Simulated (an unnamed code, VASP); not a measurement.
# Rb2Mo3O10 (C2/c) in two plane-wave programs

Aim: how closely do two programs agree when they are given the same cell, functional and k mesh? The structure shown is the start of the unnamed-code relaxation below; VASP solves that cell, so the two are compared at the walk's first step.

Method: plane waves, with VASP 6.6.1 beside it; PBEsol, in the unnamed code.

**1. The structure**

Symmetry: C2/c, No. 15, monoclinic system. The conventional cell has a = 14.167 Å, b = 8.153 Å, c = 9.187 Å, α = 90.00°, β = 98.06°, γ = 90.00°. Nearest to Rb lie 10 O at 2.87 to 3.54 Å. Nearest to Mo lie 5 O at 1.71 to 2.08 Å. Nearest to Mo lie 4 O at 1.71 to 1.96 Å. O has 2 Mo at 1.92 to 1.96 Å and 2 Rb at 3.07 to 3.20 Å nearest. Nearest to O lie 2 Mo at 1.93 to 2.08 Å. O has 1 Mo at 1.71 Å and 2 Rb at 2.87 to 3.44 Å nearest. Farther neighbours and most contacts between anions are not listed.

**2. The unnamed code: relaxation, PBEsol**

The unnamed code runs on its default PAW (the set named soft_2) files.

The two programs are compared at the cell with which this relaxation starts, whose forces are those of its first step.

input.yaml reads:

```yaml
crystal:
  lattice:
    - [7.0835766, -4.0764927, 0.0]
    - [7.0835766, 4.0764927, 0.0]
    - [-1.2887696, 0.0, 9.0962155]
  atoms:
    - { symbol: Rb, position: [0.59580124, 0.76780206, 0.65893832] }
    - { symbol: Rb, position: [0.23219794, 0.40419876, 0.84106168] }
    - { symbol: Rb, position: [0.40419876, 0.23219794, 0.34106168] }
    - { symbol: Rb, position: [0.76780206, 0.59580124, 0.15893832] }
    - { symbol: Mo, position: [0.81939429, 0.96492584, 0.97821212] }
    - { symbol: Mo, position: [0.03507416, 0.18060571, 0.52178788] }
    - { symbol: Mo, position: [0.18060571, 0.03507416, 0.02178788] }
    - { symbol: Mo, position: [0.96492584, 0.81939429, 0.47821212] }
    - { symbol: Mo, position: [0.71010307, 0.28989693, 0.75] }
    - { symbol: Mo, position: [0.28989693, 0.71010307, 0.25] }
    - { symbol: O, position: [0.65337971, 0.10791889, 0.8193928] }
    - { symbol: O, position: [0.89208111, 0.34662029, 0.6806072] }
    - { symbol: O, position: [0.34662029, 0.89208111, 0.1806072] }
    - { symbol: O, position: [0.10791889, 0.65337971, 0.3193928] }
    - { symbol: O, position: [0.0566694, 0.89327152, 0.09241017] }
    - { symbol: O, position: [0.10672848, 0.9433306, 0.40758983] }
    - { symbol: O, position: [0.9433306, 0.10672848, 0.90758983] }
    - { symbol: O, position: [0.89327152, 0.0566694, 0.59241017] }
    - { symbol: O, position: [0.66973902, 0.04909468, 0.11706201] }
    - { symbol: O, position: [0.95090532, 0.33026098, 0.38293799] }
    - { symbol: O, position: [0.33026098, 0.95090532, 0.88293799] }
    - { symbol: O, position: [0.04909468, 0.66973902, 0.61706201] }
    - { symbol: O, position: [0.857046, 0.74119433, 0.91906723] }
    - { symbol: O, position: [0.25880567, 0.142954, 0.58093277] }
    - { symbol: O, position: [0.142954, 0.25880567, 0.08093277] }
    - { symbol: O, position: [0.74119433, 0.857046, 0.41906723] }
    - { symbol: O, position: [0.52767855, 0.36897658, 0.61680806] }
    - { symbol: O, position: [0.63102342, 0.47232145, 0.88319194] }
    - { symbol: O, position: [0.47232145, 0.63102342, 0.38319194] }
    - { symbol: O, position: [0.36897658, 0.52767855, 0.11680806] }
basis:
  ecutwfc: 420
  xc_grid: 2
hamiltonian:
  xc: pbesol
kpoints:
  mp_grid: { grid: [4, 4, 3] }
scf:
  occupations: { method: fermi_dirac, width: 0.01 }
  max_iter: 150
output:
  forces: true
  stress: true
relax:
  f_tol: 0.01
  max_steps: 60
  cell: {}
checkpoint:
  write: "../pbesol.run"
  compress: false
  write_wavefunctions: false
  write_every: 100000
```

Command:

```
dft run input.yaml --threads 4 --pin off --max-ram 5652MiB --backend cpu --events-out ev --progress --plain --runs-dir out
```

Numbers of over 12 decimals in the logs are rounded to 6 here.

Output:

```text
Engine: dft, aarch64-unknown-linux-gnu
Pseudopotentials: kind: paw
Pseudopotential: Rb, paw, valence charge 9, recommended cutoff 420 eV (normal), Rb.paw
Pseudopotential: Mo, paw, valence charge 14, recommended cutoff 420 eV (normal), Mo.paw
Pseudopotential: O, paw, valence charge 6, recommended cutoff 420 eV (normal), O.paw
Functional definition: PBEsol
  exchange = pbesol_x
  correlation = pbesol_c
Crystal: 30 atoms, lattice volume = 525.327 Å³
Basis set: ecut = 420 eV, 10299 PW (Γ), exchange–correlation on 120×120×128 points (8 copies of the dense FFT grid, shifted against one another)
Bands: 150, of which v1, the nominal top of the filled ones, is band 120 counted from 1 (119 counted from 0)
Symmetry: 4 space group operations
Space group: C2/c (ITA 15), of the structure as read, at distance tolerance 8.1e-5 Å
k-points: 17 of 48
Non-local potential: Rb, projectors of the file, l = 0: 3, l = 1: 2, l = 2: 2
Non-local potential: Mo, projectors of the file, l = 0: 3, l = 1: 2, l = 2: 2, l = 3: 1
Non-local potential: O, projectors of the file, l = 0: 2, l = 1: 2, l = 2: 1
PAW form: soft (Blöchl's): semilocal exchange-correlation on the pseudo side does not see the compensation charge
PAW frozen core: Rb, regenerated for the run's functional, and the local potential with it (the file was generated under x = pbe(κ = 0.804, μ = 0.219515), c = pbe(β = 0.066725))
PAW frozen core: Mo, regenerated for the run's functional, and the local potential with it (the file was generated under x = pbe(κ = 0.804, μ = 0.219515), c = pbe(β = 0.066725))
PAW frozen core: O, regenerated for the run's functional, and the local potential with it (the file was generated under x = pbe(κ = 0.804, μ = 0.219515), c = pbe(β = 0.066725))
PAW one-centre angular grid: Rb, 110 points (default); XC on 64 Gauss nodes
PAW one-centre angular grid: Mo, 590 points (default); XC on 64 Gauss nodes
PAW one-centre angular grid: O, 110 points (default); XC on 64 Gauss nodes
Initial density: superposition of atomic densities (neutral atoms: chi_scale 0, normalization atom), corrected by the library's trained network
Initial wavefunctions: pseudopotential atomic-orbital guess
Functional: x = pbesol(κ = 0.804, μ = 0.123457), c = pbesol(β = 0.046)
SCF iter   1: F=—  HF=-53481.386951 eV  |F-HF|=—  |Δ(HF+E_count)|=         —  Δρ=1.30e-2  dr2=8.05e-1  ethr=1.77e-3  ⟨swp⟩=6.9  Hψ=10263  notcnv=0  defer=1
preconditioner: auto → Resta (q_TF=auto, 2.394 Å⁻¹)  ε∞=4.5  [insulator: Δε(μ)=3.288 eV  Ē_g=11.955 eV  σ=0.010 eV  W_gap=1.00  n_scr=126 (ndim 8)  ℏωp=22.4 eV  f_vac=0.181  D(μ)=0.00/eV (n_scr^D=0)  ε∞_Penn≈4.5]
SCF iter   2: F=—  HF=-53481.283200 eV  |F-HF|=—  |Δ(HF+E_count)|=   1.04e-1  Δρ=6.83e-3  dr2=3.29e-1  ethr=3.36e-4  ⟨swp⟩=2.0  Hψ=4535  notcnv=0  defer=407
SCF iter   3: F=—  HF=-53481.234599 eV  |F-HF|=—  |Δ(HF+E_count)|=   4.86e-2  Δρ=1.98e-3  dr2=1.95e-2  ethr=1.37e-4  ⟨swp⟩=2.0  Hψ=3266  notcnv=0  defer=407
SCF iter   4: F=—  HF=-53481.233218 eV  |F-HF|=—  |Δ(HF+E_count)|=   1.38e-3  Δρ=1.07e-3  dr2=7.04e-3  ethr=8.14e-6  ⟨swp⟩=2.4  Hψ=3681  notcnv=0  defer=407
SCF iter   5: F=—  HF=-53481.232653 eV  |F-HF|=—  |Δ(HF+E_count)|=   5.66e-4  Δρ=3.45e-4  dr2=8.46e-4  ethr=2.93e-6  ⟨swp⟩=2.0  Hψ=3265  notcnv=0  defer=407
SCF iter   6: F=—  HF=-53481.232843 eV  |F-HF|=—  |Δ(HF+E_count)|=   1.90e-4  Δρ=2.04e-4  dr2=2.17e-4  ethr=3.53e-7  ⟨swp⟩=2.0  Hψ=3365  notcnv=0  defer=407
SCF iter   7: F=—  HF=-53481.232843 eV  |F-HF|=—  |Δ(HF+E_count)|=   4.66e-7  Δρ=8.91e-5  dr2=4.97e-5  ethr=9.03e-8  ⟨swp⟩=2.0  Hψ=3571  notcnv=0  defer=407
SCF iter   8: F=—  HF=-53481.233905 eV  |F-HF|=—  |Δ(HF+E_count)|=   1.06e-3  Δρ=3.94e-5  dr2=1.08e-5  ethr=2.07e-8  ⟨swp⟩=2.2  Hψ=3354  notcnv=0  defer=407
SCF iter   9: F=—  HF=-53481.233912 eV  |F-HF|=—  |Δ(HF+E_count)|=   7.13e-6  Δρ=2.49e-5  dr2=3.22e-6  ethr=4.49e-9  ⟨swp⟩=2.0  Hψ=3662  notcnv=0  defer=407
SCF iter  10: F=—  HF=-53481.233913 eV  |F-HF|=—  |Δ(HF+E_count)|=   4.44e-7  Δρ=6.87e-6  dr2=3.42e-7  ethr=1.34e-9  ⟨swp⟩=2.0  Hψ=3673  notcnv=0  defer=407
SCF iter  11: F=—  HF=-53481.233913 eV  |F-HF|=—  |Δ(HF+E_count)|=   4.21e-7  Δρ=4.17e-6  dr2=1.15e-7  ethr=4.17e-11  ⟨swp⟩=4.0  Hψ=7802  notcnv=0
SCF iter  12: F=-53481.233913 eV  HF=-53481.233913 eV  |F-HF|=3.85e-8  |Δ(HF+E_count)|=   1.21e-7  Δρ=3.95e-6  dr2=8.95e-8  ethr=4.17e-11  ⟨swp⟩=4.0  Hψ=7392  notcnv=0
SCF 1 converged in 12 iterations: F = -53481.233913 eV  dr2 = 8.95e-8
  greatest PAW one-centre occupation: 0.999 electrons in one spin orbital (limit 2), on the Mo atom at site 7 (counted from 0), in its partial waves of l = 0
relax step   1: F+E_penalty+E_count = -53481.23391322 eV  Δ(F+E_penalty+E_count) = +0.000e0 eV  max|allowed force component| = 6.656e-1 eV/Å  Δτ_max = 0.0000 Å  P = +0.250 GPa  Ω = 525.327 Å³  (12 SCF iters, dr2 threshold 1.00e-7 eV, accepted)
[...]
relax step   7: F+E_penalty+E_count = -53481.26136084 eV  Δ(F+E_penalty+E_count) = +2.018e-3 eV  max|allowed force component| = 7.681e-3 eV/Å  Δτ_max = 0.0046 Å  P = -0.001 GPa  Ω = 528.917 Å³  energy of the carried Pulay correction = -2.203e-3 eV  (10 SCF iters, dr2 threshold 8.71e-9 eV, accepted)
[...]
relax step   8: F+E_penalty+E_count = -53481.26346991 eV  Δ(F+E_penalty+E_count) = -2.109e-3 eV  max|allowed force component| = 7.672e-3 eV/Å  Δτ_max = 0.0000 Å  P = +0.003 GPa  Ω = 528.917 Å³  stress off target by 9.51e-3 GPa  SCF on the basis re-selected at this cell (its energy is not comparable with the rows above)  (6 SCF iters)
basis re-selected at this cell: Δ(F+E_penalty+E_count) = -2.109e-3 eV, ΔP = +0.004 GPa vs the last step (what re-selecting the basis moved, of the pressure what is left beyond the Pulay correction that the steps carried, after the strain that the cell walked since its last selection, with what the two solves' SCF thresholds leave and, on support functions, any second-order correction that the steps lacked; it is no m [...]
SCF converged after 6 iterations
Free energy (F): -53481.263470 eV
Harris-Foulkes:  -53481.263470 eV  (|F-HF|=8.00e-11)
Internal energy: -53481.263470 eV  (E = F + TS)
E sigma→0 (E₀):  -53481.263470 eV
Fermi energy:    5.217706 eV
--- Per-component energies (eV) ---
  E_band       = -2425.493453
  E_kinetic    = 6877.081668
  E_local      = -24529.144941  (includes V_loc(G=0)·N_el)
  E_nonlocal   = 2516.709059
  E_hartree    = 9097.529693
  E_xc         = -3052.013682
  E_vxc        = -3762.230690  (∫ρ·V_xc dr)
  E_paw        = -32175.067031  (= ΣΔE_a)
  E_vpaw       = -1723.016756  (= ΣTr[D̂ρ^β])
  E_aug_tail   = 0.048132  (compensation charges beyond the density's cutoff)
  E_ewald      = -12218.862605
  E_core_change = 2.456237  (= ΣΔE_core)
  E_smearing   = -0.000000  (= −TS)
  E_closure    = -0.000000  (closes the sum)
  Σ components = -53481.263470   (vs F -53481.263470, Δ=0.00e0)
--- Forces (eV/Å), atoms counted from 1 ---
  atom   1  Rb     0.00063193    -0.00036824     0.00039967
  atom   2  Rb    -0.00063193    -0.00036824    -0.00039967
  atom   3  Rb    -0.00063193     0.00036824    -0.00039967
  atom   4  Rb     0.00063193     0.00036824     0.00039967
  atom   5  Mo     0.00694422    -0.00767177     0.00156231
  atom   6  Mo    -0.00694422    -0.00767177    -0.00156231
  atom   7  Mo    -0.00694422     0.00767177    -0.00156231
  atom   8  Mo     0.00694422     0.00767177     0.00156231
  atom   9  Mo    -0.00000000     0.00085750     0.00000000
  atom  10  Mo     0.00000000    -0.00085750     0.00000000
  atom  11  O      0.00175222     0.00091039     0.00195326
  atom  12  O     -0.00175222     0.00091039    -0.00195326
  atom  13  O     -0.00175222    -0.00091039    -0.00195326
  atom  14  O      0.00175222    -0.00091039     0.00195326
  atom  15  O      0.00086278    -0.00250909     0.00249009
  atom  16  O     -0.00086278    -0.00250909    -0.00249009
  atom  17  O     -0.00086278     0.00250909    -0.00249009
  atom  18  O      0.00086278     0.00250909     0.00249009
  atom  19  O     -0.00182757     0.00119010     0.00019183
  atom  20  O      0.00182757     0.00119010    -0.00019183
  atom  21  O      0.00182757    -0.00119010    -0.00019183
  atom  22  O     -0.00182757    -0.00119010     0.00019183
  atom  23  O     -0.00224845     0.00154493     0.00050323
  atom  24  O      0.00224845     0.00154493    -0.00050323
  atom  25  O      0.00224845    -0.00154493    -0.00050323
  atom  26  O     -0.00224845    -0.00154493     0.00050323
  atom  27  O     -0.00014022    -0.00101885    -0.00054206
  atom  28  O      0.00014022    -0.00101885     0.00054206
  atom  29  O      0.00014022     0.00101885     0.00054206
  atom  30  O     -0.00014022     0.00101885    -0.00054206
  max |Σ_I F_I| component: 1.08e-18 eV/Å
--- Stress (GPa, compression-positive) ---
        0.000958       0.000000      -0.006764
        0.000000       0.003442      -0.000000
       -0.006764      -0.000000       0.004168
  P = ⅓ Tr σ = 0.0029 GPa (0.029 kbar)
--- Relaxed structure (6 steps of the walk, 6 accepted, 2 SCFs on fresh bases) ---
  F+E_penalty+E_count = -53481.26346991 eV   max|allowed force component| = 7.672e-3 eV/Å   (the final SCF, on the basis selected at the relaxed cell)
  cell:  # Å, volume = 528.9174 Å³
    - [7.119989, -4.097823, 0.014718]
    - [7.119989, 4.097823, 0.014718]
    - [-1.276495, -9.81968457527729e-18, 9.061474]
  atoms:
    - { symbol: Rb, position: [0.596761, 0.768005, 0.659841] }
    - { symbol: Rb, position: [0.231995, 0.403239, 0.840159] }
    - { symbol: Rb, position: [0.403239, 0.231995, 0.340159] }
    - { symbol: Rb, position: [0.768005, 0.596761, 0.159841] }
    - { symbol: Mo, position: [0.821145, 0.964738, 0.978573] }
    - { symbol: Mo, position: [0.035262, 0.178855, 0.521427] }
    - { symbol: Mo, position: [0.178855, 0.035262, 0.021427] }
    - { symbol: Mo, position: [0.964738, 0.821145, 0.478573] }
    - { symbol: Mo, position: [0.713986, 0.286014, 0.750000] }
    - { symbol: Mo, position: [0.286014, 0.713986, 0.250000] }
    - { symbol: O, position: [0.656396, 0.106501, 0.820001] }
    - { symbol: O, position: [0.893499, 0.343604, 0.679999] }
    - { symbol: O, position: [0.343604, 0.893499, 0.179999] }
    - { symbol: O, position: [0.106501, 0.656396, 0.320001] }
    - { symbol: O, position: [0.055668, 0.895920, 0.093567] }
    - { symbol: O, position: [0.104080, 0.944332, 0.406433] }
    - { symbol: O, position: [0.944332, 0.104080, 0.906433] }
    - { symbol: O, position: [0.895920, 0.055668, 0.593567] }
    - { symbol: O, position: [0.670895, 0.049325, 0.118103] }
    - { symbol: O, position: [0.950675, 0.329105, 0.381897] }
    - { symbol: O, position: [0.329105, 0.950675, 0.881897] }
    - { symbol: O, position: [0.049325, 0.670895, 0.618103] }
    - { symbol: O, position: [0.859673, 0.740876, 0.919934] }
    - { symbol: O, position: [0.259124, 0.140327, 0.580066] }
    - { symbol: O, position: [0.140327, 0.259124, 0.080066] }
    - { symbol: O, position: [0.740876, 0.859673, 0.419934] }
    - { symbol: O, position: [0.531256, 0.363339, 0.616056] }
    - { symbol: O, position: [0.636661, 0.468744, 0.883944] }
    - { symbol: O, position: [0.468744, 0.636661, 0.383944] }
    - { symbol: O, position: [0.363339, 0.531256, 0.116056] }
```

Elapsed: 2.7 min, on 4 threads of Arm Neoverse V2, shared host.

In the SCF lines HF is the Harris–Foulkes energy and dr2 the Hartree energy of the density residual, in eV; the loop may stop once dr2 is under the threshold and the program's other checks hold. Hψ counts applications of the Hamiltonian.

(Part 1 of 2 ends here.)

[Lines on the potential files, build, host, timing and source positions are cut from VASP's logs without a mark.]

[Logs are printed without paths, hosts, clocks, repeated set-up lines and the standing remarks that a program may print on its own settings, such as how far it seeks lower states.]

[Hosts, paths, dates, database ids (printed as entryN), source tags and the programs' standing remarks are cut or masked in the printed files.]

[VASP runs that did not converge can be left out without a line of their own.]
